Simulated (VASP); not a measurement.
## CaCu2O3: structure and properties in VASP

How well does r2SCAN + rVV10 reproduce what experiment finds for CaCu2O3? The cell is relaxed first, and properties follow on it. The steps: relaxing cell and atoms (r2SCAN + rVV10), second relaxation, density, ELF and potential (r2SCAN + rVV10), bands along the symmetry lines (r2SCAN + rVV10), density of states (r2SCAN + rVV10) and electric field gradients (r2SCAN + rVV10). The start is a computed cell from the Materials Project.

Method: r2SCAN with rVV10, no spin polarisation; plane waves and PAW (Ca_sv, Cu, O), in VASP 6.6.1.

Experimental background.

“Magnetic properties of the S=1/2 quasi-one-dimensional antiferromagnet CaCu2O3” (2000, arxiv:cond-mat/0009158) reports for CaCu2O3, orthorhombic buckled two-leg ladder, by neutron powder diffraction, Rietveld (powder, near-stoichiometric, 10 K): lattice constant a (a, Pmmn setting) 9.9491 ± 0.0001 Å; lattice constant b (b, along the copper-oxide chains) 4.0775 ± 0.0001 Å; lattice constant c (c, ladder stacking direction) 3.4604 ± 0.0001 Å.

## 1. The starting structure

Before any relaxation, the start is as follows. It takes space group Pmmn (No. 59, orthorhombic). Conventional cell: a = 4.136 Å, b = 10.089 Å, c = 3.651 Å, α = 90.00°, β = 90.00°, γ = 90.00°. Ca has 6 O at 2.25 to 2.54 Å nearest. Nearest to Cu lie 4 O at 1.87 to 2.07 Å. Nearest to O lie 2 Cu at 1.87 Å and 2 Ca at 2.25 Å. Nearest to O lie 3 Cu at 1.90 to 2.07 Å and 2 Ca at 2.41 to 2.54 Å. Farther neighbours and most contacts between anions are not listed.

Structure file:

```cif
data_structure
_symmetry_space_group_name_H-M 'P 1'
_symmetry_Int_Tables_number 1
_cell_length_a 4.1363
_cell_length_b 10.0891
_cell_length_c 3.6513
_cell_angle_alpha 90.000
_cell_angle_beta 90.000
_cell_angle_gamma 90.000
_cell_volume 152.37
loop_
_atom_site_label
_atom_site_type_symbol
_atom_site_fract_x
_atom_site_fract_y
_atom_site_fract_z
_atom_site_occupancy
Ca1 Ca 0.00000 0.00000 0.38778 1
Ca2 Ca 0.50000 0.50000 0.61222 1
Cu3 Cu 0.00000 0.66370 0.12528 1
Cu4 Cu 0.00000 0.33630 0.12528 1
Cu5 Cu 0.50000 0.83630 0.87472 1
Cu6 Cu 0.50000 0.16370 0.87472 1
O7 O 0.50000 0.00000 0.63277 1
O8 O 0.00000 0.50000 0.36723 1
O9 O 0.00000 0.16512 0.91158 1
O10 O 0.50000 0.66512 0.08842 1
O11 O 0.50000 0.33488 0.08842 1
O12 O 0.00000 0.83488 0.91158 1
```

## 2. Relaxing cell and atoms (r2SCAN + rVV10)

Properties are meant for the cell that this level of theory prefers, so cell and atoms are relaxed first (ISIF = 3) until forces and stress are small; EDIFFG sets the threshold. r2SCAN adds the kinetic-energy density, costs more than a GGA and is run with LASPH. LUSE_VDW switches on a nonlocal correlation term for dispersion.

INCAR

```
SYSTEM = CaCu2O3
PREC = Accurate
ENCUT = 520
EDIFF = 1E-06
NELM = 100
ISMEAR = 0
SIGMA = 0.05
LREAL = .FALSE.
ALGO = Normal
METAGGA = R2SCAN
LUSE_VDW = .TRUE.
IVDW_NL = 2
BPARAM = 11.95
CPARAM = 0.0093
LASPH = .TRUE.
NBANDS = 62
LORBIT = 11
LWAVE = .FALSE.
LCHARG = .FALSE.
KPAR = 4
NCORE = 2
IBRION = 2
NSW = 60
ISIF = 3
EDIFFG = -0.01
```

POSCAR

```
CaCu2O3
1.0
    4.1362830000      0.0000000000      0.0000000000
    0.0000000000     10.0890550000      0.0000000000
    0.0000000000      0.0000000000      3.6512700000
Ca Cu O
2 4 6
Direct
    0.0000000000      0.0000000000      0.3877780000
    0.5000000000      0.5000000000      0.6122220000
    0.0000000000      0.6637030000      0.1252790000
    0.0000000000      0.3362970000      0.1252790000
    0.5000000000      0.8362970000      0.8747210000
    0.5000000000      0.1637030000      0.8747210000
    0.5000000000      0.0000000000      0.6327730000
    0.0000000000      0.5000000000      0.3672270000
    0.0000000000      0.1651180000      0.9115780000
    0.5000000000      0.6651180000      0.0884220000
    0.5000000000      0.3348820000      0.0884220000
    0.0000000000      0.8348820000      0.9115780000
```

KPOINTS

```
Automatic mesh
0
Gamma
5 2 5
0 0 0
```

PAW data sets: Ca_sv, Cu and O (PBE family, release 64).

Command:

```
> mpirun -np 8 vasp_std
```

Output:

```text
[banner, memory and clock lines left out]
running    8 mpi-ranks, on    1 nodes
 distrk:  each k-point on    2 cores,    4 groups
 distr:  one band on    2 cores,    1 groups

 POSCAR found type information on POSCAR CaCuO
 POSCAR found :  3 types and      12 ions
|                                                                             |
|               ----> ADVICE to this user running VASP <----                  |
|                                                                             |
|     You have switched on vdW-DFT.                                           |
|     This routine was written and supplied by Jiri Klimes. We recommend      |
|     that you carefully read and cite the following publications:            |
|       J. Klimes, D.R. Bowler, A. Michelides                                 |
|          J. Phys.: Cond Matt. 22 022201 (2010)                              |
|       J. Klimes, D.R. Bowler, A. Michelides                                 |
|          Phys. Rev. B. 83, 195131 (2011)                                    |
|     and references therein.                                                 |
|                                                                             |

|                                                                             |
|               ----> ADVICE to this user running VASP <----                  |
|                                                                             |
|     You enforced a specific xc type in the INCAR file but a different       |
|     [... a line on the potential file left out ...]
|     I HOPE YOU KNOW WHAT YOU ARE DOING!                                     |
|                                                                             |

 LDA part: xc-table for (None), standard interpolation
 POSCAR, INCAR and KPOINTS ok, starting setup
 FFT: planning ... GRIDC
 FFT: planning ... GRID_SOFT
 FFT: planning ... GRID
 WAVECAR not read
 entering main loop
       N       E                     dE             d eps       ncg     rms          rms(c)
Total rVV10 correction in eV:      2.7018673   103.7189415
Total rVV10 correction in eV:      2.7018673   103.7189415
Total rVV10 correction in eV:      2.7018673   103.7189415
Total rVV10 correction in eV:      2.7018673   103.7189415
DAV:   1     0.130928925062E+04    0.13093E+04   -0.46372E+04  2232   0.220E+03
DAV:   2     0.137002929503E+03   -0.11723E+04   -0.11143E+04  2268   0.576E+02
DAV:   3    -0.119696708845E+03   -0.25670E+03   -0.24262E+03  3040   0.264E+02
DAV:   4    -0.151588038659E+03   -0.31891E+02   -0.30809E+02  3736   0.956E+01
DAV:   5    -0.153292856734E+03   -0.17048E+01   -0.16880E+01  4200   0.239E+01    0.320E+01
Total rVV10 correction in eV:      2.7217710   103.7189420
Total rVV10 correction in eV:      2.7217710   103.7189420
Total rVV10 correction in eV:      2.7217710   103.7189420
Total rVV10 correction in eV:      2.7217710   103.7189420
DAV:   6    -0.122163114211E+03    0.31130E+02   -0.23592E+02  3428   0.206E+02    0.256E+01
Total rVV10 correction in eV:      2.7754630   103.7189403
Total rVV10 correction in eV:      2.7754630   103.7189403
Total rVV10 correction in eV:      2.7754630   103.7189403
Total rVV10 correction in eV:      2.7754630   103.7189403
DAV:   7    -0.107727232648E+03    0.14436E+02   -0.51362E+01  3104   0.119E+02    0.704E+00
Total rVV10 correction in eV:      2.8022176   103.7189410
Total rVV10 correction in eV:      2.8022176   103.7189410
Total rVV10 correction in eV:      2.8022176   103.7189410
Total rVV10 correction in eV:      2.8022176   103.7189410
DAV:   8    -0.108695206834E+03   -0.96797E+00   -0.12181E+01  3520   0.304E+01    0.339E+00
Total rVV10 correction in eV:      2.8795692   103.7189412
Total rVV10 correction in eV:      2.8795692   103.7189412
Total rVV10 correction in eV:      2.8795692   103.7189412
Total rVV10 correction in eV:      2.8795692   103.7189412
DAV:   9    -0.108709075602E+03   -0.13869E-01   -0.10923E+00  3416   0.745E+00    0.115E+00
Total rVV10 correction in eV:      2.8698672   103.7189411
Total rVV10 correction in eV:      2.8698672   103.7189411
Total rVV10 correction in eV:      2.8698672   103.7189411
Total rVV10 correction in eV:      2.8698672   103.7189411
DAV:  10    -0.108684365118E+03    0.24710E-01   -0.16049E-01  3576   0.462E+00    0.505E-01
Total rVV10 correction in eV:      2.8702897   103.7189411
Total rVV10 correction in eV:      2.8702897   103.7189411
Total rVV10 correction in eV:      2.8702897   103.7189411
Total rVV10 correction in eV:      2.8702897   103.7189411
DAV:  11    -0.108685776912E+03   -0.14118E-02   -0.32349E-02  3680   0.121E+00    0.288E-01
Total rVV10 correction in eV:      2.8722036   103.7189411
Total rVV10 correction in eV:      2.8722036   103.7189411
Total rVV10 correction in eV:      2.8722036   103.7189411
Total rVV10 correction in eV:      2.8722036   103.7189411
DAV:  12    -0.108685079946E+03    0.69697E-03   -0.56383E-03  4024   0.106E+00    0.924E-02
Total rVV10 correction in eV:      2.8733158   103.7189411
Total rVV10 correction in eV:      2.8733158   103.7189411
Total rVV10 correction in eV:      2.8733158   103.7189411
Total rVV10 correction in eV:      2.8733158   103.7189411
DAV:  13    -0.108685321576E+03   -0.24163E-03   -0.25416E-03  3704   0.577E-01    0.957E-02
Total rVV10 correction in eV:      2.8737932   103.7189411
Total rVV10 correction in eV:      2.8737932   103.7189411
Total rVV10 correction in eV:      2.8737932   103.7189411
Total rVV10 correction in eV:      2.8737932   103.7189411
DAV:  14    -0.108685227909E+03    0.93667E-04   -0.63570E-04  3544   0.166E-01    0.464E-02
Total rVV10 correction in eV:      2.8738751   103.7189411
Total rVV10 correction in eV:      2.8738751   103.7189411
Total rVV10 correction in eV:      2.8738751   103.7189411
Total rVV10 correction in eV:      2.8738751   103.7189411
DAV:  15    -0.108685200882E+03    0.27027E-04   -0.14671E-04  3672   0.188E-01    0.522E-03
Total rVV10 correction in eV:      2.8738353   103.7189411
Total rVV10 correction in eV:      2.8738353   103.7189411
Total rVV10 correction in eV:      2.8738353   103.7189411
Total rVV10 correction in eV:      2.8738353   103.7189411
DAV:  16    -0.108685203205E+03   -0.23223E-05   -0.31736E-05  3320   0.430E-02    0.628E-03
Total rVV10 correction in eV:      2.8738738   103.7189411
Total rVV10 correction in eV:      2.8738738   103.7189411
Total rVV10 correction in eV:      2.8738738   103.7189411
Total rVV10 correction in eV:      2.8738738   103.7189411
DAV:  17    -0.108685202539E+03    0.66540E-06   -0.96460E-07  1472   0.246E-02
Total rVV10 correction in eV:      2.8739260   103.7189411
[...]
DAV:   5    -0.108754780346E+03    0.20054E-02   -0.39550E-01  4136   0.714E+00    0.121E+00
Total rVV10 correction in eV:      2.8125871   103.7189396
Total rVV10 correction in eV:      2.8125871   103.7189396
Total rVV10 correction in eV:      2.8125871   103.7189396
Total rVV10 correction in eV:      2.8125871   103.7189396
DAV:   6    -0.108728181352E+03    0.26599E-01   -0.10803E-01  4312   0.388E+00    0.337E-01
Total rVV10 correction in eV:      2.8113038   103.7189396
Total rVV10 correction in eV:      2.8113038   103.7189396
Total rVV10 correction in eV:      2.8113038   103.7189396
Total rVV10 correction in eV:      2.8113038   103.7189396
DAV:   7    -0.108730156547E+03   -0.19752E-02   -0.40184E-02  3110   0.102E+00    0.282E-01
Total rVV10 correction in eV:      2.8130870   103.7189397
Total rVV10 correction in eV:      2.8130870   103.7189397
Total rVV10 correction in eV:      2.8130870   103.7189397
Total rVV10 correction in eV:      2.8130870   103.7189397
DAV:   8    -0.108729314950E+03    0.84160E-03   -0.36896E-03  3808   0.631E-01    0.132E-01
Total rVV10 correction in eV:      2.8134591   103.7189397
Total rVV10 correction in eV:      2.8134591   103.7189397
Total rVV10 correction in eV:      2.8134591   103.7189397
Total rVV10 correction in eV:      2.8134591   103.7189397
DAV:   9    -0.108729100677E+03    0.21427E-03   -0.13872E-03  3488   0.223E-01    0.363E-02
Total rVV10 correction in eV:      2.8135280   103.7189397
Total rVV10 correction in eV:      2.8135280   103.7189397
Total rVV10 correction in eV:      2.8135280   103.7189397
Total rVV10 correction in eV:      2.8135280   103.7189397
DAV:  10    -0.108729087463E+03    0.13214E-04   -0.11265E-04  3656   0.875E-02    0.140E-02
Total rVV10 correction in eV:      2.8135861   103.7189396
Total rVV10 correction in eV:      2.8135861   103.7189396
Total rVV10 correction in eV:      2.8135861   103.7189396
Total rVV10 correction in eV:      2.8135861   103.7189396
DAV:  11    -0.108729090452E+03   -0.29886E-05   -0.45417E-05  3488   0.475E-02    0.103E-02
Total rVV10 correction in eV:      2.8135428   103.7189396
Total rVV10 correction in eV:      2.8135428   103.7189396
Total rVV10 correction in eV:      2.8135428   103.7189396
Total rVV10 correction in eV:      2.8135428   103.7189396
DAV:  12    -0.108729088072E+03    0.23799E-05   -0.81554E-06  2818   0.220E-02    0.568E-03
Total rVV10 correction in eV:      2.8135422   103.7189396
Total rVV10 correction in eV:      2.8135422   103.7189396
Total rVV10 correction in eV:      2.8135422   103.7189396
Total rVV10 correction in eV:      2.8135422   103.7189396
DAV:  13    -0.108729087710E+03    0.36232E-06   -0.43919E-07  1410   0.446E-03
Total rVV10 correction in eV:      2.8134972   103.7189396
Total rVV10 correction in eV:      2.8134972   103.7189396
Total rVV10 correction in eV:      2.8134972   103.7189396
Total rVV10 correction in eV:      2.8134972   103.7189396
Total rVV10 correction in eV:      2.8135359   103.7189396
Total rVV10 correction in eV:      2.8135359   103.7189396
Total rVV10 correction in eV:      2.8135359   103.7189396
Total rVV10 correction in eV:      2.8135359   103.7189396
   2 F= -.10872909E+03 E0= -.10872465E+03  d E =-.438852E-01
[... from here on, the cycles between the ionic steps are left out ...]
   3 F= -.10875852E+03 E0= -.10875394E+03  d E =-.733199E-01
   4 F= -.10877069E+03 E0= -.10876632E+03  d E =-.121699E-01
   5 F= -.10878135E+03 E0= -.10877747E+03  d E =-.228277E-01
   6 F= -.10878646E+03 E0= -.10878266E+03  d E =-.510693E-02
   7 F= -.10879655E+03 E0= -.10879295E+03  d E =-.152026E-01
   8 F= -.10879312E+03 E0= -.10878961E+03  d E =-.117661E-01
   9 F= -.10879889E+03 E0= -.10879537E+03  d E =-.175368E-01
  10 F= -.10880484E+03 E0= -.10880138E+03  d E =-.595171E-02
  11 F= -.10880984E+03 E0= -.10880653E+03  d E =-.109547E-01
  12 F= -.10881040E+03 E0= -.10880705E+03  d E =-.115093E-01
  13 F= -.10881189E+03 E0= -.10880859E+03  d E =-.149858E-02
  14 F= -.10881371E+03 E0= -.10881044E+03  d E =-.330911E-02
  15 F= -.10881481E+03 E0= -.10881155E+03  d E =-.110268E-02
  16 F= -.10881516E+03 E0= -.10881191E+03  d E =-.145836E-02
  17 F= -.10881549E+03 E0= -.10881225E+03  d E =-.328496E-03
  18 F= -.10881587E+03 E0= -.10881266E+03  d E =-.707576E-03
  19 F= -.10881607E+03 E0= -.10881286E+03  d E =-.193989E-03
  20 F= -.10881626E+03 E0= -.10881308E+03  d E =-.391317E-03
  21 F= -.10881627E+03 E0= -.10881310E+03  d E =-.397401E-03
  22 F= -.10881644E+03 E0= -.10881327E+03  d E =-.167180E-03
  23 F= -.10881683E+03 E0= -.10881370E+03  d E =-.563968E-03
  24 F= -.10881713E+03 E0= -.10881405E+03  d E =-.861778E-03
  25 F= -.10881733E+03 E0= -.10881426E+03  d E =-.202288E-03
  26 F= -.10881736E+03 E0= -.10881430E+03  d E =-.227721E-03
  27 F= -.10881741E+03 E0= -.10881436E+03  d E =-.546073E-04
 trial-energy change:   -0.000055  1 .order   -0.000060   -0.000069   -0.000051
 step:   2.4652(harm=  2.4652)  dis= 0.00287  next Energy=  -108.817487 (dE=-0.129E-03)
 bond charge predicted
       N       E                     dE             d eps       ncg     rms          rms(c)
Total rVV10 correction in eV:      2.7962569   103.7189418
Total rVV10 correction in eV:      2.7962569   103.7189418
Total rVV10 correction in eV:      2.7962569   103.7189418
Total rVV10 correction in eV:      2.7962569   103.7189418
DAV:   1    -0.108817349779E+03    0.62914E-04   -0.11081E-01  2232   0.175E+00    0.128E-01
Total rVV10 correction in eV:      2.7958985   103.7189415
Total rVV10 correction in eV:      2.7958985   103.7189415
Total rVV10 correction in eV:      2.7958985   103.7189415
Total rVV10 correction in eV:      2.7958985   103.7189415
DAV:   2    -0.108817517459E+03   -0.16768E-03   -0.46633E-03  3330   0.537E-01    0.686E-02
Total rVV10 correction in eV:      2.7959086   103.7189415
Total rVV10 correction in eV:      2.7959086   103.7189415
Total rVV10 correction in eV:      2.7959086   103.7189415
Total rVV10 correction in eV:      2.7959086   103.7189415
DAV:   3    -0.108817468140E+03    0.49319E-04   -0.15151E-04  3266   0.204E-01    0.360E-02
Total rVV10 correction in eV:      2.7958384   103.7189415
Total rVV10 correction in eV:      2.7958384   103.7189415
Total rVV10 correction in eV:      2.7958384   103.7189415
Total rVV10 correction in eV:      2.7958384   103.7189415
DAV:   4    -0.108817452871E+03    0.15269E-04   -0.75112E-05  3522   0.167E-01    0.138E-02
Total rVV10 correction in eV:      2.7958626   103.7189415
Total rVV10 correction in eV:      2.7958626   103.7189415
Total rVV10 correction in eV:      2.7958626   103.7189415
Total rVV10 correction in eV:      2.7958626   103.7189415
DAV:   5    -0.108817451716E+03    0.11549E-05   -0.23646E-05  3172   0.782E-02    0.355E-03
Total rVV10 correction in eV:      2.7958616   103.7189415
Total rVV10 correction in eV:      2.7958616   103.7189415
Total rVV10 correction in eV:      2.7958616   103.7189415
Total rVV10 correction in eV:      2.7958616   103.7189415
DAV:   6    -0.108817453289E+03   -0.15730E-05   -0.19481E-06  1572   0.136E-02    0.187E-03
Total rVV10 correction in eV:      2.7958640   103.7189415
Total rVV10 correction in eV:      2.7958640   103.7189415
Total rVV10 correction in eV:      2.7958640   103.7189415
Total rVV10 correction in eV:      2.7958640   103.7189415
DAV:   7    -0.108817453644E+03   -0.35426E-06   -0.93254E-07  1338   0.119E-02
Total rVV10 correction in eV:      2.7958741   103.7189415
Total rVV10 correction in eV:      2.7958741   103.7189415
Total rVV10 correction in eV:      2.7958741   103.7189415
Total rVV10 correction in eV:      2.7958741   103.7189415
Total rVV10 correction in eV:      2.7958683   103.7189415
Total rVV10 correction in eV:      2.7958683   103.7189415
Total rVV10 correction in eV:      2.7958683   103.7189415
Total rVV10 correction in eV:      2.7958683   103.7189415
  28 F= -.10881745E+03 E0= -.10881441E+03  d E =-.955298E-04
 curvature:  -2.04 expect dE=-0.162E-03 dE for cont linesearch -0.604E-05
 trial: gam= 0.00000 g(F)=  0.156E-04 g(S)=  0.639E-04 ort =-0.226E-04 (trialstep = 0.102E+01)
 search vector abs. value=  0.795E-04
 reached required accuracy - stopping structural energy minimisation
```

It took 25 min on 8 MPI ranks of Intel Xeon 6975P-C (Granite Rapids), shared host; peak memory 3.2 GiB.

The logs omit lines about the potential files and the build; timing stands in the text.

[end of part 1 of 8]

[Lines on the potential files, build, host, timing and source positions are cut from VASP's logs without a mark.]

[Logs are printed without paths, hosts, clocks, repeated set-up lines and the standing remarks that a program may print on its own settings, such as how far it seeks lower states.]

[Hosts, paths, dates, database ids (printed as entryN), source tags and the programs' standing remarks are cut or masked in the printed files.]

[A measured line is paired with the nearest computed mode of its activity, which favours agreement.]

[In band tables of VASP the shares of atoms and orbitals are scaled to a sum of 1 inside the atoms' spheres.]
